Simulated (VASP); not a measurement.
# BiPd3 (Fm-3m) in VASP: a series of runs, part 2 of 2

VASP 6.6.1. Earlier steps stand in the parts before.

**3. Single point, PBEsol**

This run uses another cell than the first one, of 17.72 Å³/atom.

Contents of INCAR:

```
SYSTEM = BiPd3
ALGO     = Normal         ! electronic algorithm
EDIFF    = 1E-6           ! SCF threshold, eV
ENCUT    = 520            ! plane-wave cutoff, eV
GGA      = PS             ! functional
ISIF     = 2              ! what is computed and relaxed
ISMEAR   = 1              ! smearing method
LASPH    = .TRUE.         ! aspherical terms in the spheres
LCHARG   = .FALSE.        ! write CHGCAR
LREAL    = .FALSE.        ! projectors in reciprocal space
LWAVE    = .FALSE.        ! write WAVECAR
NBANDS   = 30             ! bands
NELM     = 80             ! most SCF steps
PREC     = Accurate       ! precision mode
SIGMA    = 0.1            ! smearing width, eV
```

Contents of KPOINTS:

```
k-points
0
G
  6 6 6
  0 0 0
```

Contents of POSCAR:

```
BiPd3
1.0
    0.0000000000      3.2847004973      3.2847004973
    3.2847004973      0.0000000000      3.2847004973
    3.2847004973      3.2847004973      0.0000000000
Bi Pd
1 3
Direct
    0.5000000000      0.5000000000      0.5000000000
    0.7500000000      0.7500000000      0.7500000000
    0.2500000000      0.2500000000      0.2500000000
    0.0000000000      0.0000000000      0.0000000000
```

Potentials or basis: VASP PAW PBE potentials, release 64 (Bi_d, Pd).

Command:

```bash
$ cat potpaw_PBE.64/Bi_d/POTCAR potpaw_PBE.64/Pd/POTCAR > POTCAR
$ mpirun -np 1 vasp_std > vasp.out
```

Wall time 66 s (1 thread of AMD EPYC 7R13, shared host); peak memory 0.18 GiB.

Results (log left out):

```
Free energy            : -23.0248 eV
Pressure               : -5.7 GPa
Band gap on the k mesh : zero (an odd number of electrons rules out a gap without spin polarisation)
```

Levels at points of the mesh, in eV from the Fermi level:
```tsv
k point	band 20	band 21	band 22	band 23	band 24	band 25
(0.00, 0.00, 0.00)	-1.08	-1.08	-1.00	2.69	2.69	2.69
(0.50, 0.00, 0.00)	-1.14	-1.14	-0.87	1.01	2.61	2.61
(0.50, 0.50, 0.00)	-1.36	-1.23	-0.79	-0.79	-0.76	1.90
```

Caveat: the cell stands under tension; the PAW data sets were made with another functional, which shifts forces and pressure a little; spin-orbit coupling is left out, which moves the levels of the heavy elements.

**4. Single point, PBEsol**

This run uses another cell than the first one, of 18.07 Å³/atom.

Contents of INCAR:

```
PREC     = Accurate       # precision mode
ENCUT    = 520            # plane-wave cutoff, eV
EDIFF    = 1E-6           # SCF threshold, eV
ISMEAR   = 1              # smearing method
SIGMA    = 0.1            # smearing width, eV
LREAL    = False          # projectors in reciprocal space
LASPH    = True           # aspherical terms in the spheres
NELM     = 60             # most SCF steps
ALGO     = Normal         # electronic algorithm
ISIF     = 2              # what is computed and relaxed
LWAVE    = False          # write WAVECAR
LCHARG   = True           # write CHGCAR
GGA      = PS             # functional
LELF     = True           # ELF
LVHAR    = True         
NBANDS   = 30             # bands
```

Contents of KPOINTS:

```
Automatic mesh
0
Gamma
  6 6 6
```

Contents of POSCAR:

```
BiPd3
1.0
    0.0000000000      3.3060303190      3.3060303190
    3.3060303190      0.0000000000      3.3060303190
    3.3060303190      3.3060303190      0.0000000000
Bi Pd
1 3
Direct
    0.5000000000      0.5000000000      0.5000000000
    0.7500000000      0.7500000000      0.7500000000
    0.2500000000      0.2500000000      0.2500000000
    0.0000000000      0.0000000000      0.0000000000
```

Command:

```bash
$ cat potpaw_PBE.64/Bi_d/POTCAR potpaw_PBE.64/Pd/POTCAR > POTCAR
$ mpirun -np 1 vasp_std > vasp.out
```

It took 56 s on 1 thread of AMD EPYC 7R13, shared host; peak memory 0.18 GiB.

The run converged. Its results:

| Property | Result |
| --- | --- |
| Free energy | -22.9666 eV |
| Pressure | -7.8 GPa |
| Band gap on the k mesh | zero (an odd number of electrons rules out a gap without spin polarisation) |

Levels at points of the mesh, in eV from the Fermi level:
```
           k point  band 19  band 20  band 21  band 22  band 23  band 24  band 25  band 26
(0.00, 0.00, 0.00)    -1.16    -1.05    -1.04    -1.04     2.64     2.64     2.64     5.54
(0.50, 0.00, 0.00)    -1.23    -1.11    -1.11    -0.84     0.96     2.56     2.56     4.48
(0.50, 0.50, 0.00)    -1.51    -1.32    -1.20    -0.76    -0.76    -0.74     1.85     3.95
```

Caveat: the cell stands under tension; the PAW data sets were made with another functional, which shifts forces and pressure a little; spin-orbit coupling is left out, which moves the levels of the heavy elements.

**5. Single point, PBEsol**

This run uses another cell than the first one, of 18.41 Å³/atom.

Contents of INCAR:

```
SYSTEM = BiPd3
PREC = Accurate
ENCUT = 520
EDIFF = 1E-6
ISMEAR = 1
SIGMA = 0.1
LREAL = .False.
LASPH = .True.
NELM = 80
ALGO = Normal
ISIF = 2
LWAVE = .False.
LCHARG = .False.
GGA = PS
NBANDS = 30
```

Contents of KPOINTS:

```
Automatic mesh
0
Gamma
  6 6 6
  0 0 0
```

Contents of POSCAR:

```
BiPd3
1.0
    0.0000000000      3.3270884047      3.3270884047
    3.3270884047      0.0000000000      3.3270884047
    3.3270884047      3.3270884047      0.0000000000
Bi Pd
1 3
Direct
    0.5000000000      0.5000000000      0.5000000000
    0.7500000000      0.7500000000      0.7500000000
    0.2500000000      0.2500000000      0.2500000000
    0.0000000000      0.0000000000      0.0000000000
```

Potentials or basis: VASP PAW PBE potentials, release 64 (Bi_d, Pd).

Command:

```bash
$ cat potpaw_PBE.64/Bi_d/POTCAR potpaw_PBE.64/Pd/POTCAR > POTCAR
$ mpirun -np 1 vasp_std > vasp.out
```

OUTCAR:

```text
SYSTEM = BiPd3
   PREC = Accurate
   ENCUT = 520
   EDIFF = 1E-6
   ISMEAR = 1
   LREAL = .False.
   LASPH = .True.
   NELM = 80
   ISIF = 2
   GGA = PS

 ion  position               nearest neighbor table
   1  0.500  0.500  0.500-   2 2.88   3 2.88   3 2.88   3 2.88   3 2.88   2 2.88   2 2.88   2 2.88
                             4 3.33   4 3.33   4 3.33   4 3.33   4 3.33   4 3.33
   2  0.750  0.750  0.750-   1 2.88   4 2.88   1 2.88   1 2.88   1 2.88   4 2.88   4 2.88   4 2.88
                             3 3.33   3 3.33   3 3.33   3 3.33   3 3.33   3 3.33
   3  0.250  0.250  0.250-   1 2.88   4 2.88   4 2.88   4 2.88   4 2.88   1 2.88   1 2.88   1 2.88
                             2 3.33   2 3.33   2 3.33   2 3.33   2 3.33   2 3.33
[... 722 lines left out ...]
  Total       -4.4430756     -4.4430756     -4.4430756     -0.0000000      0.0000000     -0.0000000
  in kB      -96.6431931    -96.6431931    -96.6431931     -0.0000000      0.0000000     -0.0000000
  external PRESSURE =     -96.6431931 kB  Pullay stress =       0.0000000 kB

 VOLUME and BASIS-vectors are now :
 -----------------------------------------------------------------------------
  energy-cutoff  :      520.00
  volume of cell :       73.66
      direct lattice vectors                 reciprocal lattice vectors
     0.000000000  3.327088405  3.327088405    -0.150281549  0.150281549  0.150281549
     3.327088405  0.000000000  3.327088405     0.150281549 -0.150281549  0.150281549
     3.327088405  3.327088405  0.000000000     0.150281549  0.150281549 -0.150281549

 POSITION                                       TOTAL-FORCE (eV/Angst)
 -----------------------------------------------------------------------------------
      3.32709      3.32709      3.32709         0.000000      0.000000      0.000000
      4.99063      4.99063      4.99063        -0.000000      0.000000      0.000000
      1.66354      1.66354      1.66354        -0.000000     -0.000000     -0.000000
      0.00000      0.00000      0.00000         0.000000      0.000000      0.000000
 -----------------------------------------------------------------------------------
    total drift:                                0.000000      0.000000      0.000000

  FREE ENERGIE OF THE ION-ELECTRON SYSTEM (eV)
  ---------------------------------------------------
  free  energy   TOTEN  =       -22.8915068766 eV

  energy  without entropy=      -22.8896293284  energy(sigma->0) =      -22.89088103
```

stdout:

```text
POSCAR found type information on POSCAR BiPd
 POSCAR found :  2 types and       4 ions
 scaLAPACK will be used
 -----------------------------------------------------------------------------
|                                                                             |
|                                                                             |
|     You enforced a specific xc type in the INCAR file but a different       |
|     I HOPE YOU KNOW WHAT YOU ARE DOING!                                     |
|                                                                             |
 -----------------------------------------------------------------------------

 LDA part: xc-table for (Slater+PW92), standard interpolation
 POSCAR, INCAR and KPOINTS ok, starting setup
 FFT: planning ... GRIDC
 FFT: planning ... GRID_SOFT
 FFT: planning ... GRID
 WAVECAR not read
 entering main loop
```

Wall time 59 s (1 thread of AMD EPYC 7R13, shared host); peak memory 0.18 GiB.

Results:

* Free energy: -22.8915 eV
* Pressure: -9.7 GPa
* Band gap on the k mesh: zero (an odd number of electrons rules out a gap without spin polarisation)

Caveat: the cell stands under tension; the PAW data sets were made with another functional, which shifts forces and pressure a little; spin-orbit coupling is left out, which moves the levels of the heavy elements.

**6. Summary**

| cell | gap on the mesh (eV) | pressure (GPa) |
| --- | --- | --- |
| a = 4.615 Å, angles 60.0°, 4 atoms | none | -3.3 |
| a = 4.645 Å, angles 60.0°, 4 atoms | none | -5.7 |
| a = 4.675 Å, angles 60.0°, 4 atoms | none | -7.8 |
| a = 4.705 Å, angles 60.0°, 4 atoms | none | -9.7 |

Alike in all rows: task single point; level PBEsol; potentials or basis VASP PAW PBE potentials, release 64 (Bi_d, Pd); no spin polarisation; k mesh 6 × 6 × 6; cutoff (eV) 520; smearing methfessel-paxton 0.1 eV.

Caveats: the cell stands under tension; the PAW data sets were made with another functional, which shifts forces and pressure a little; spin-orbit coupling is left out, which moves the levels of the heavy elements.

Absolute energies hang on the potentials; compare differences alone.
